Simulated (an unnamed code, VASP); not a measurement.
# H7C3NO (liquid dimethylformamide at 298 K) in two plane-wave programs

Aim: how closely do two programs agree when they are given the same cell, functional and k mesh? The structure shown is frame 133 of the unnamed code's trajectory.

Main program and level: unnamed code; plane waves, with VASP 6.6.1 beside it; single point at PBEsol.

**1. The structure**

The cell holds 108 atoms: 27 C, 9 N, 9 O and 63 H. Its edges and angles: a = 10.496 Å, b = 10.496 Å, c = 10.496 Å, α = 90.0°, β = 90.0°, γ = 90.0°. As first built, before any earlier steps moved the atoms: 9 dimethylformamide placed at random, at 0.945 g/cm^3; overlaps pushed apart, then 10 ps at 398 K with MMFF94 bonds, angles, torsions, charges and radii (Halgren, J. Comput. Chem. 17, 490 (1996)) in harmonic and 12-6 forms. Snapshot after 20 ps at 298 K and fixed volume.

**2. The unnamed code: dynamics, PBEsol**

The unnamed code runs on its default PAW (the set named soft_2) files.

This run makes the geometry at which the two programs are then compared.

File input.yaml:

```yaml
crystal:
  lattice:
    - [10.49648, 0.0, 0.0]
    - [0.0, 10.49648, 0.0]
    - [0.0, 0.0, 10.49648]
  atoms:
    - { symbol: C, position: [0.35946, 0.25934, 0.84214] }
    - { symbol: "N", position: [0.2707, 0.16166, 0.82033] }
    - { symbol: C, position: [0.17466, 0.13096, 0.91555] }
    - { symbol: C, position: [0.25878, 0.10715, 0.69921] }
    - { symbol: O, position: [0.16868, 0.04164, 0.67559] }
    - { symbol: H, position: [0.44253, 0.21854, 0.88771] }
    - { symbol: H, position: [0.38829, 0.29714, 0.74903] }
    - { symbol: H, position: [0.3198, 0.33414, 0.89935] }
    - { symbol: H, position: [0.21527, 0.11348, 0.00494] }
    - { symbol: H, position: [0.11595, 0.21866, 0.921] }
    - { symbol: H, position: [0.11409, 0.05403, 0.88712] }
    - { symbol: H, position: [0.33851, 0.12818, 0.63417] }
    - { symbol: C, position: [0.47249, 0.97711, 0.05797] }
    - { symbol: "N", position: [0.45233, 0.01712, 0.1889] }
    - { symbol: C, position: [0.55482, 0.07651, 0.25751] }
    - { symbol: C, position: [0.3499, 0.9685, 0.25192] }
    - { symbol: O, position: [0.32876, 0.97993, 0.36966] }
    - { symbol: H, position: [0.52799, 0.04649, 0.00905] }
    - { symbol: H, position: [0.51819, 0.88887, 0.06647] }
    - { symbol: H, position: [0.38118, 0.97258, 0.00059] }
    - { symbol: H, position: [0.57717, 0.16115, 0.20539] }
    - { symbol: H, position: [0.52675, 0.10602, 0.35188] }
    - { symbol: H, position: [0.63635, 0.0116, 0.26863] }
    - { symbol: H, position: [0.28675, 0.92864, 0.18764] }
    - { symbol: C, position: [0.50105, 0.63355, 0.34321] }
    - { symbol: "N", position: [0.43296, 0.54285, 0.2673] }
    - { symbol: C, position: [0.46444, 0.41371, 0.28152] }
    - { symbol: C, position: [0.34214, 0.57728, 0.1858] }
    - { symbol: O, position: [0.28788, 0.49638, 0.12462] }
    - { symbol: H, position: [0.54686, 0.59583, 0.43398] }
    - { symbol: H, position: [0.56495, 0.6871, 0.28444] }
    - { symbol: H, position: [0.42333, 0.70417, 0.37004] }
    - { symbol: H, position: [0.45521, 0.39194, 0.382] }
    - { symbol: H, position: [0.39927, 0.34648, 0.23347] }
    - { symbol: H, position: [0.56168, 0.39865, 0.25722] }
    - { symbol: H, position: [0.33936, 0.68319, 0.16625] }
    - { symbol: C, position: [0.1342, 0.37495, 0.42809] }
    - { symbol: "N", position: [0.01774, 0.37605, 0.50522] }
    - { symbol: C, position: [0.0057, 0.28904, 0.60864] }
    - { symbol: C, position: [0.9133, 0.45118, 0.4672] }
    - { symbol: O, position: [0.80442, 0.44155, 0.49964] }
    - { symbol: H, position: [0.14684, 0.45968, 0.36944] }
    - { symbol: H, position: [0.21518, 0.35732, 0.49224] }
    - { symbol: H, position: [0.13054, 0.29116, 0.36322] }
    - { symbol: H, position: [0.91465, 0.31752, 0.66222] }
    - { symbol: H, position: [0.01411, 0.18698, 0.57831] }
    - { symbol: H, position: [0.07629, 0.31229, 0.68965] }
    - { symbol: H, position: [0.93498, 0.52427, 0.38777] }
    - { symbol: C, position: [0.36714, 0.76693, 0.78697] }
    - { symbol: "N", position: [0.29856, 0.6766, 0.71437] }
    - { symbol: C, position: [0.28338, 0.54694, 0.76025] }
    - { symbol: C, position: [0.23344, 0.71678, 0.60885] }
    - { symbol: O, position: [0.16212, 0.64714, 0.54309] }
    - { symbol: H, position: [0.39688, 0.72928, 0.88564] }
    - { symbol: H, position: [0.44823, 0.80999, 0.7391] }
    - { symbol: H, position: [0.31081, 0.85182, 0.79635] }
    - { symbol: H, position: [0.24466, 0.48554, 0.67831] }
    - { symbol: H, position: [0.37859, 0.5321, 0.79772] }
    - { symbol: H, position: [0.20814, 0.55409, 0.83479] }
    - { symbol: H, position: [0.24653, 0.81826, 0.58234] }
    - { symbol: C, position: [0.76949, 0.49561, 0.09493] }
    - { symbol: "N", position: [0.87888, 0.41508, 0.06071] }
    - { symbol: C, position: [0.98772, 0.47175, 0.00852] }
    - { symbol: C, position: [0.88022, 0.2905, 0.1004] }
    - { symbol: O, position: [0.95784, 0.2043, 0.07998] }
    - { symbol: H, position: [0.68126, 0.43767, 0.11482] }
    - { symbol: H, position: [0.80128, 0.54973, 0.17068] }
    - { symbol: H, position: [0.73862, 0.56097, 0.01817] }
    - { symbol: H, position: [0.9581, 0.51557, 0.91465] }
    - { symbol: H, position: [0.01572, 0.55247, 0.07594] }
    - { symbol: H, position: [0.06412, 0.3983, 0.01339] }
    - { symbol: H, position: [0.79802, 0.26303, 0.14816] }
    - { symbol: C, position: [0.80981, 0.1611, 0.8451] }
    - { symbol: "N", position: [0.74796, 0.14555, 0.72029] }
    - { symbol: C, position: [0.76445, 0.02374, 0.66241] }
    - { symbol: C, position: [0.65381, 0.22008, 0.66858] }
    - { symbol: O, position: [0.59185, 0.201, 0.57238] }
    - { symbol: H, position: [0.74508, 0.11951, 0.91154] }
    - { symbol: H, position: [0.90388, 0.11703, 0.84623] }
    - { symbol: H, position: [0.81707, 0.26092, 0.86267] }
    - { symbol: H, position: [0.77725, 0.03692, 0.56208] }
    - { symbol: H, position: [0.85085, 0.97997, 0.69497] }
    - { symbol: H, position: [0.68725, 0.96646, 0.68551] }
    - { symbol: H, position: [0.63231, 0.29999, 0.72875] }
    - { symbol: C, position: [0.92071, 0.69139, 0.69178] }
    - { symbol: "N", position: [0.80929, 0.69205, 0.7742] }
    - { symbol: C, position: [0.70889, 0.59054, 0.76168] }
    - { symbol: C, position: [0.79881, 0.78174, 0.87333] }
    - { symbol: O, position: [0.7104, 0.77993, 0.95459] }
    - { symbol: H, position: [0.9776, 0.77464, 0.71091] }
    - { symbol: H, position: [0.97688, 0.60422, 0.7032] }
    - { symbol: H, position: [0.89197, 0.69286, 0.58842] }
    - { symbol: H, position: [0.6363, 0.60385, 0.83516] }
    - { symbol: H, position: [0.65462, 0.58498, 0.66843] }
    - { symbol: H, position: [0.75524, 0.49832, 0.77567] }
    - { symbol: H, position: [0.87659, 0.85438, 0.86861] }
    - { symbol: C, position: [0.01581, 0.00153, 0.30413] }
    - { symbol: "N", position: [0.01095, 0.87466, 0.24726] }
    - { symbol: C, position: [0.05963, 0.76966, 0.31561] }
    - { symbol: C, position: [0.00991, 0.8594, 0.11449] }
    - { symbol: O, position: [0.04405, 0.7762, 0.04452] }
    - { symbol: H, position: [0.9357, 0.05258, 0.27876] }
    - { symbol: H, position: [0.00962, 0.9959, 0.40678] }
    - { symbol: H, position: [0.10712, 0.04429, 0.27544] }
    - { symbol: H, position: [0.03865, 0.77915, 0.4168] }
    - { symbol: H, position: [0.02888, 0.67926, 0.27586] }
    - { symbol: H, position: [0.1644, 0.76894, 0.31869] }
    - { symbol: H, position: [0.98222, 0.94584, 0.07576] }
kpoints:
  mp_grid: { grid: [1, 1, 1] }
hamiltonian:
  xc: pbesol
scf:
  occupations: { method: gaussian, width: 0.025 }
output:
  forces: true
md:
  timestep: 0.5
  n_steps: 400
  ensemble: nvt_langevin
  temperature: 298
  initial_velocities: maxwell_boltzmann
  seed: 7249
```

Started as:

```bash
$ dft run input.yaml --threads 4 --pin off --max-ram 8192MiB --backend cpu --events-out ev --progress --plain --runs-dir out
```

Numbers of over 12 decimals in the logs are rounded to 6 here.

Log:

```text
Warning: md: disabling space-group detection — thermal motion breaks the input geometry's symmetry, so no spatial operation reduces the k-mesh or symmetrises the density; time reversal is kept, so that k and −k are solved as one point where they differ and the mesh holds both, and exact exchange and, on two spinor components, a DFT+U term hold to it where the run has them: on two components no moment then forms, and  [...]
Engine: dft, aarch64-unknown-linux-gnu
Pseudopotentials: kind: paw
Pseudopotential: C, paw, valence charge 4, recommended cutoff 420 eV (normal), C.paw
Pseudopotential: N, paw, valence charge 5, recommended cutoff 420 eV (normal), N.paw
Pseudopotential: O, paw, valence charge 6, recommended cutoff 420 eV (normal), O.paw
Pseudopotential: H, paw, valence charge 1, recommended cutoff 420 eV (normal), H.paw
Functional definition: PBEsol
  exchange = pbesol_x
  correlation = pbesol_c
Crystal: 108 atoms, lattice volume = 1156.461 Å³
Basis set: ecut = 420 eV, 22647 PW (Γ), exchange–correlation on 144×144×144 points (8 copies of the dense FFT grid, shifted against one another)
Bands: 243, of which v1, the nominal top of the filled ones, is band 135 counted from 1 (134 counted from 0)
Symmetry: 1 space group operations
k-points: 1
Non-local potential: C, projectors of the file, l = 0: 2, l = 1: 2, l = 2: 1
Non-local potential: N, projectors of the file, l = 0: 2, l = 1: 2, l = 2: 1
Non-local potential: O, projectors of the file, l = 0: 2, l = 1: 2, l = 2: 1
Non-local potential: H, projectors of the file, l = 0: 2, l = 1: 1
PAW form: soft (Blöchl's): semilocal exchange-correlation on the pseudo side does not see the compensation charge
PAW frozen core: C, regenerated for the run's functional, and the local potential with it (the file was generated under x = pbe(κ = 0.804, μ = 0.219515), c = pbe(β = 0.066725))
PAW frozen core: N, regenerated for the run's functional, and the local potential with it (the file was generated under x = pbe(κ = 0.804, μ = 0.219515), c = pbe(β = 0.066725))
PAW frozen core: O, regenerated for the run's functional, and the local potential with it (the file was generated under x = pbe(κ = 0.804, μ = 0.219515), c = pbe(β = 0.066725))
PAW one-centre angular grid: C, 110 points (default); XC on 64 Gauss nodes
PAW one-centre angular grid: N, 110 points (default); XC on 64 Gauss nodes
PAW one-centre angular grid: O, 110 points (default); XC on 64 Gauss nodes
PAW one-centre angular grid: H, 110 points (default); XC on 64 Gauss nodes
Initial density: superposition of atomic densities (neutral atoms: chi_scale 0, normalization atom), corrected by the library's trained network
Initial wavefunctions: pseudopotential atomic-orbital guess
Functional: x = pbesol(κ = 0.804, μ = 0.123457), c = pbesol(β = 0.046)
SCF iter   1: F=—  HF=-16104.194686 eV  |F-HF|=—  |Δ(HF+E_count)|=         —  Δρ=6.91e-3  dr2=4.36e-1  ethr=1.77e-3  ⟨swp⟩=6.0  Hψ=1133  notcnv=0  defer=29
preconditioner: auto → Resta (q_TF=auto, 2.141 Å⁻¹)  ε∞=2.3  [insulator: Δε(μ)=4.127 eV  Ē_g=15.332 eV  σ=0.025 eV  W_gap=1.00  n_scr=178 (ndim 8)  ℏωp=17.5 eV  f_vac=0.244  D(μ)=0.00/eV (n_scr^D=0)  ε∞_Penn≈2.3]
SCF iter   2: F=—  HF=-16104.150296 eV  |F-HF|=—  |Δ(HF+E_count)|=   4.44e-2  Δρ=3.73e-3  dr2=1.13e-1  ethr=1.62e-4  ⟨swp⟩=2.0  Hψ=307  notcnv=0  defer=98
SCF iter   3: F=—  HF=-16104.162338 eV  |F-HF|=—  |Δ(HF+E_count)|=   1.20e-2  Δρ=2.08e-3  dr2=5.53e-2  ethr=4.17e-5  ⟨swp⟩=2.0  Hψ=290  notcnv=0  defer=98
SCF iter   4: F=—  HF=-16104.162639 eV  |F-HF|=—  |Δ(HF+E_count)|=   3.01e-4  Δρ=4.69e-4  dr2=3.10e-3  ethr=2.05e-5  ⟨swp⟩=2.0  Hψ=284  notcnv=0  defer=98
SCF iter   5: F=—  HF=-16104.165084 eV  |F-HF|=—  |Δ(HF+E_count)|=   2.44e-3  Δρ=2.98e-4  dr2=1.14e-3  ethr=1.15e-6  ⟨swp⟩=2.0  Hψ=289  notcnv=0  defer=98
SCF iter   6: F=—  HF=-16104.165470 eV  |F-HF|=—  |Δ(HF+E_count)|=   3.87e-4  Δρ=1.24e-4  dr2=1.81e-4  ethr=4.24e-7  ⟨swp⟩=2.0  Hψ=286  notcnv=0  defer=98
SCF iter   7: F=—  HF=-16104.165528 eV  |F-HF|=—  |Δ(HF+E_count)|=   5.82e-5  Δρ=4.63e-5  dr2=2.46e-5  ethr=6.72e-8  ⟨swp⟩=2.0  Hψ=280  notcnv=0  defer=98
SCF iter   8: F=—  HF=-16104.166474 eV  |F-HF|=—  |Δ(HF+E_count)|=   9.45e-4  Δρ=1.50e-5  dr2=2.54e-6  ethr=9.13e-9  ⟨swp⟩=2.0  Hψ=368  notcnv=0  defer=98
SCF iter   9: F=—  HF=-16104.166476 eV  |F-HF|=—  |Δ(HF+E_count)|=   2.73e-6  Δρ=6.39e-6  dr2=5.29e-7  ethr=9.42e-10  ⟨swp⟩=2.0  Hψ=278  notcnv=0  defer=98
[...]
md step   398: t =   199.00 fs  T =   271.2 K  F+E_penalty+E_count = -16105.33561130 eV  E_kin = 3.786463 eV  (5 SCF iters)
[...]
md step   399: t =   199.50 fs  T =   264.9 K  F+E_penalty+E_count = -16105.31752954 eV  E_kin = 3.697509 eV  (6 SCF iters)
[...]
md step   400: t =   200.00 fs  T =   263.4 K  F+E_penalty+E_count = -16105.34781684 eV  E_kin = 3.676997 eV  (9 SCF iters)
SCF converged after 9 iterations
Free energy (F): -16105.347817 eV
Harris-Foulkes:  -16105.347817 eV  (|F-HF|=4.91e-9)
Internal energy: -16105.347817 eV  (E = F + TS)
E sigma→0 (E₀):  -16105.347817 eV
Fermi energy:    1.222383 eV
--- Per-component energies (eV) ---
  E_band       = -2238.739810
  E_kinetic    = 6051.311734
  E_local      = -19853.708615  (includes V_loc(G=0)·N_el)
  E_nonlocal   = 1686.781517
  E_hartree    = 7205.533748
  E_xc         = -3003.313938
  E_vxc        = -3804.786373  (∫ρ·V_xc dr)
  E_paw        = -5089.739460  (= ΣΔE_a)
  E_vpaw       = -729.345258  (= ΣTr[D̂ρ^β])
  E_aug_tail   = -0.059744  (compensation charges beyond the density's cutoff)
  E_ewald      = -3103.293253
  E_core_change = 1.140194  (= ΣΔE_core)
  E_smearing   = -0.000000  (= −TS)
  E_closure    = 0.000000  (closes the sum)
  Σ components = -16105.347817   (vs F -16105.347817, Δ=0.00e0)
--- Forces (eV/Å), atoms counted from 1 ---
  atom   1  C      0.29739195    -0.22810471    -0.36260916
  atom   2  N     -0.51413724     0.16188286     0.43643760
  atom   3  C     -0.63417121     0.21597742    -1.37737092
  atom   4  C     -1.27577145    -0.63560505     1.61917311
  atom   5  O      1.31187946     0.87145710    -0.91674584
  atom   6  H      0.19682632     0.29836176     0.06273338
  atom   7  H     -0.22711460     0.16398452     0.58669841
  atom   8  H      0.03202052    -1.08853880     0.22144590
  atom   9  H     -0.14297962     0.18119077    -0.29133627
  atom  10  H      1.76208935    -0.57718739    -0.02884276
  atom  11  H     -0.12537795     0.59873264    -0.56788546
  atom  12  H     -0.56701591    -0.30428803     0.46339346
  atom  13  C      1.90064291     0.77166735     1.52118028
  atom  14  N      3.19579722     0.67234254    -2.13606672
  atom  15  C      0.43407366     0.29970513     0.73138075
  atom  16  C     -2.23598760     0.19410956     0.47184167
  atom  17  O     -0.25861002    -0.08353316     0.70879029
  atom  18  H     -0.72110070    -2.15068714     0.01433339
  atom  19  H     -0.72365850     1.08165538     0.11441457
  atom  20  H     -0.81828410     0.33452375    -0.55643223
  atom  21  H     -0.58560867    -1.15750797     0.21589729
  atom  22  H      0.40870583     0.37272766    -0.08104642
  atom  23  H      0.21923227     0.20074039    -0.17837823
  atom  24  H     -0.82475066    -0.50847369    -0.71760619
[...]
atom 101  O      0.45018238    -1.29054403    -0.79565052
  atom 102  H      0.70946045    -0.35786221     0.52046035
  atom 103  H     -0.63079729     0.30035819    -0.04771912
  atom 104  H     -0.74069392    -0.10291730    -0.37543625
  atom 105  H      0.67294551     0.23779843    -0.24539134
  atom 106  H     -0.26154645    -0.20614943     0.21151946
  atom 107  H     -0.46262386    -0.09658523     0.03391997
  atom 108  H     -0.34071390     0.28478273     0.22286464
  max |Σ_I F_I| component: 2.81e-5 eV/Å
--- MD trajectory: 400 steps, t = 0.0 → 200.0 fs ---
  final state: T = 263.4 K   F+E_penalty+E_count = -16105.34781684 eV   E_kin = 3.676997 eV
```

Elapsed: 20 min, on 4 threads of Arm Neoverse V2, shared host; peak memory 1.2 GiB.

**3. VASP: single point, PBEsol**

The same cell, functional, mesh and smearing now go to VASP, with its own data sets and cutoff.

Lines of VASP's logs that name or quote its potential files are left out.

File INCAR:

```
SYSTEM = H7C3NO
PREC = Accurate
ENCUT = 520
EDIFF = 1E-06
NELM = 120
ISMEAR = 0
SIGMA = 0.025
LREAL = Auto
ALGO = Normal
GGA = PS
NBANDS = 216
LORBIT = 11
LWAVE = .FALSE.
LCHARG = .FALSE.
ISIF = 2
LASPH = .TRUE.
GGA_COMPAT = .FALSE.
EFERMI = MIDGAP
NCORE = 2
```

File POSCAR:

```
H7C3NO
1.0
   10.4964800000      0.0000000000      0.0000000000
    0.0000000000     10.4964800000      0.0000000000
    0.0000000000      0.0000000000     10.4964800000
C N O H
27 9 9 63
Direct
    0.3663513864      0.2484737741      0.8161593220
    0.1817371157      0.1531846867      0.9113436123
    0.2479212079      0.0845902626      0.6989104919
    0.4675091078      0.9659428685      0.0452151578
    0.5515182233      0.0761683917      0.2394135939
    0.3449061019      0.9705920461      0.2434625703
    0.5022921970      0.6247999329      0.3592156609
    0.4725584196      0.4000579242      0.2903925888
    0.3571864092      0.5720870235      0.1862814963
    0.1457631511      0.3729440727      0.4077652699
    0.0070499825      0.2795318049      0.5843196957
    0.9408868497      0.4598875051      0.4514846882
    0.3618641678      0.7917701934      0.7946568754
    0.2694046004      0.5749737055      0.7682956572
    0.2291149033      0.7265864366      0.6008109385
    0.7577206835      0.4787319177      0.0935075378
    0.9829676234      0.4741399021      0.0200924500
    0.8778847766      0.2799605201      0.1032822432
    0.8098333918      0.1410187034      0.8418917580
    0.7855014252      0.0118515922      0.6479886591
    0.6685002972      0.2164439888      0.6709011021
    0.9047032910      0.6717204244      0.6887832873
    0.6888595034      0.6004393854      0.7476030060
    0.8022784781      0.7644467479      0.8747313385
    0.9803839001      0.9863096962      0.3163250918
    0.0687468561      0.7690006555      0.3183924516
    0.0315629621      0.8789994360      0.1212882795
    0.2659462982      0.1576337972      0.8070419798
    0.4438916665      0.0177678612      0.1718290322
    0.4341169611      0.5304730729      0.2816277457
[... 72 atom lines left out ...]
    0.8944217490      0.9587023459      0.3748685274
    0.0555900645      0.0258658141      0.3854625551
    0.9951221743      0.7545958264      0.3934176029
    0.0636308553      0.6854012012      0.2558476746
    0.1586150786      0.7792707651      0.3642744996
    0.0033363566      0.9798141853      0.0832374282
```

File KPOINTS:

```
Automatic mesh
0
Gamma
1 1 1
0 0 0
```

PAW data sets: C, N, O and H (PBE family, release 64).

Started as:

```bash
$ mpirun -np 8 vasp_gam
```

Log:

```text
[banner, memory and clock lines left out]
running    8 mpi-ranks, on    1 nodes
[...]
|                                                                             |
|               ----> ADVICE to this user running VASP <----                  |
|                                                                             |
|     You enforced a specific xc type in the INCAR file but a different       |
|     [... a line on the potential file left out ...]
|     I HOPE YOU KNOW WHAT YOU ARE DOING!                                     |
|                                                                             |

 LDA part: xc-table for (Slater+PW92), standard interpolation
 POSCAR, INCAR and KPOINTS ok, starting setup
[...]
entering main loop
       N       E                     dE             d eps       ncg     rms          rms(c)
DAV:   1     0.186507901070E+04    0.18651E+04   -0.13820E+05   440   0.114E+03
DAV:   2    -0.434627141237E+03   -0.22997E+04   -0.21626E+04   544   0.274E+02
DAV:   3    -0.663696345109E+03   -0.22907E+03   -0.22681E+03   552   0.882E+01
DAV:   4    -0.669071452362E+03   -0.53751E+01   -0.53547E+01   544   0.152E+01
[...]
DAV:  17    -0.619700520894E+03   -0.38676E-05   -0.14482E-05   520   0.130E-02    0.431E-03
DAV:  18    -0.619700522050E+03   -0.11561E-05   -0.57522E-06   504   0.676E-03    0.228E-03
DAV:  19    -0.619700522171E+03   -0.12112E-06   -0.68558E-07   360   0.277E-03
   1 F= -.61970052E+03 E0= -.61970052E+03  d E =0.000000E+00
```

From OUTCAR (step 3):

```text
  FREE ENERGIE OF THE ION-ELECTRON SYSTEM (eV)
  ---------------------------------------------------
  free  energy   TOTEN  =      -619.7005221711 eV

  energy  without entropy=     -619.7005221711  energy(sigma->0) =     -619.70052217
```

The PAW data sets were made with PBE, which is usual practice but a small mismatch for other functionals.

**4. Differences**

Known differences besides the PAW data sets themselves: the cutoff is 420 eV in the unnamed code and 520 eV in VASP (PREC = Accurate, projectors in real space); the unnamed code makes its cores anew for this functional, VASP keeps those of its PBE data sets. Total energies have different zeros and are not compared.

Forces on 10 of the 108 atoms, picked by the larger force of the two programs (eV/Å; atoms numbered as in POSCAR):

| atom | unnamed code x, y, z | VASP x, y, z |
| --- | --- | --- |
| C5 | -1.691, 1.976, -2.115 | -1.670, 1.994, -2.090 |
| C6 | 0.002, -0.986, -2.954 | 0.109, -1.165, -3.470 |
| C14 | 0.266, -2.306, -1.144 | 0.257, -2.336, -1.113 |
| C15 | 1.681, 0.689, 1.314 | 1.950, 1.064, 1.573 |
| C24 | 2.558, 0.275, -1.492 | 2.953, 0.224, -1.912 |
| C25 | 1.193, -0.640, 2.212 | 1.186, -0.622, 2.220 |
| C27 | 0.076, -0.074, -2.792 | -0.001, 0.199, -2.643 |
| N31 | 0.809, -1.814, 1.461 | 0.822, -1.836, 1.475 |
| N32 | 0.526, 3.538, -1.366 | 0.541, 3.570, -1.366 |
| O44 | -1.968, 0.046, 1.459 | -2.376, 0.123, 1.922 |

The forces differ by 111 meV/Å r.m.s., which is 12.6 % of the r.m.s. force of 0.88 eV/Å (both taken over all components).

**5. Outcome**

```yaml
r_m_s_force_difference_single_point_pbesol: 13 % of the r.m.s. force
```

**Reading.** The r.m.s. force difference is 13 % of the r.m.s. force (single point, PBEsol), beyond the 3 % picked in this series as the mark of a large difference. No further run finished for the single point, PBEsol pair, so its cause stays open. 2 further runs on this material are not shown. How closely two codes agree says nothing of how well the functional describes the real material.

[Lines on the potential files, build, host, timing and source positions are cut from VASP's logs without a mark.]

[Logs are printed without paths, hosts, clocks, repeated set-up lines and the standing remarks that a program may print on its own settings, such as how far it seeks lower states.]

[Hosts, paths, dates, database ids (printed as entryN), source tags and the programs' standing remarks are cut or masked in the printed files.]

[The MMFF94 radii named for the starting cell were scaled by 0.96; in molecules described by MMFF94, hydrogen bound to N, O or S took a small fixed 12-6 site in their place.]
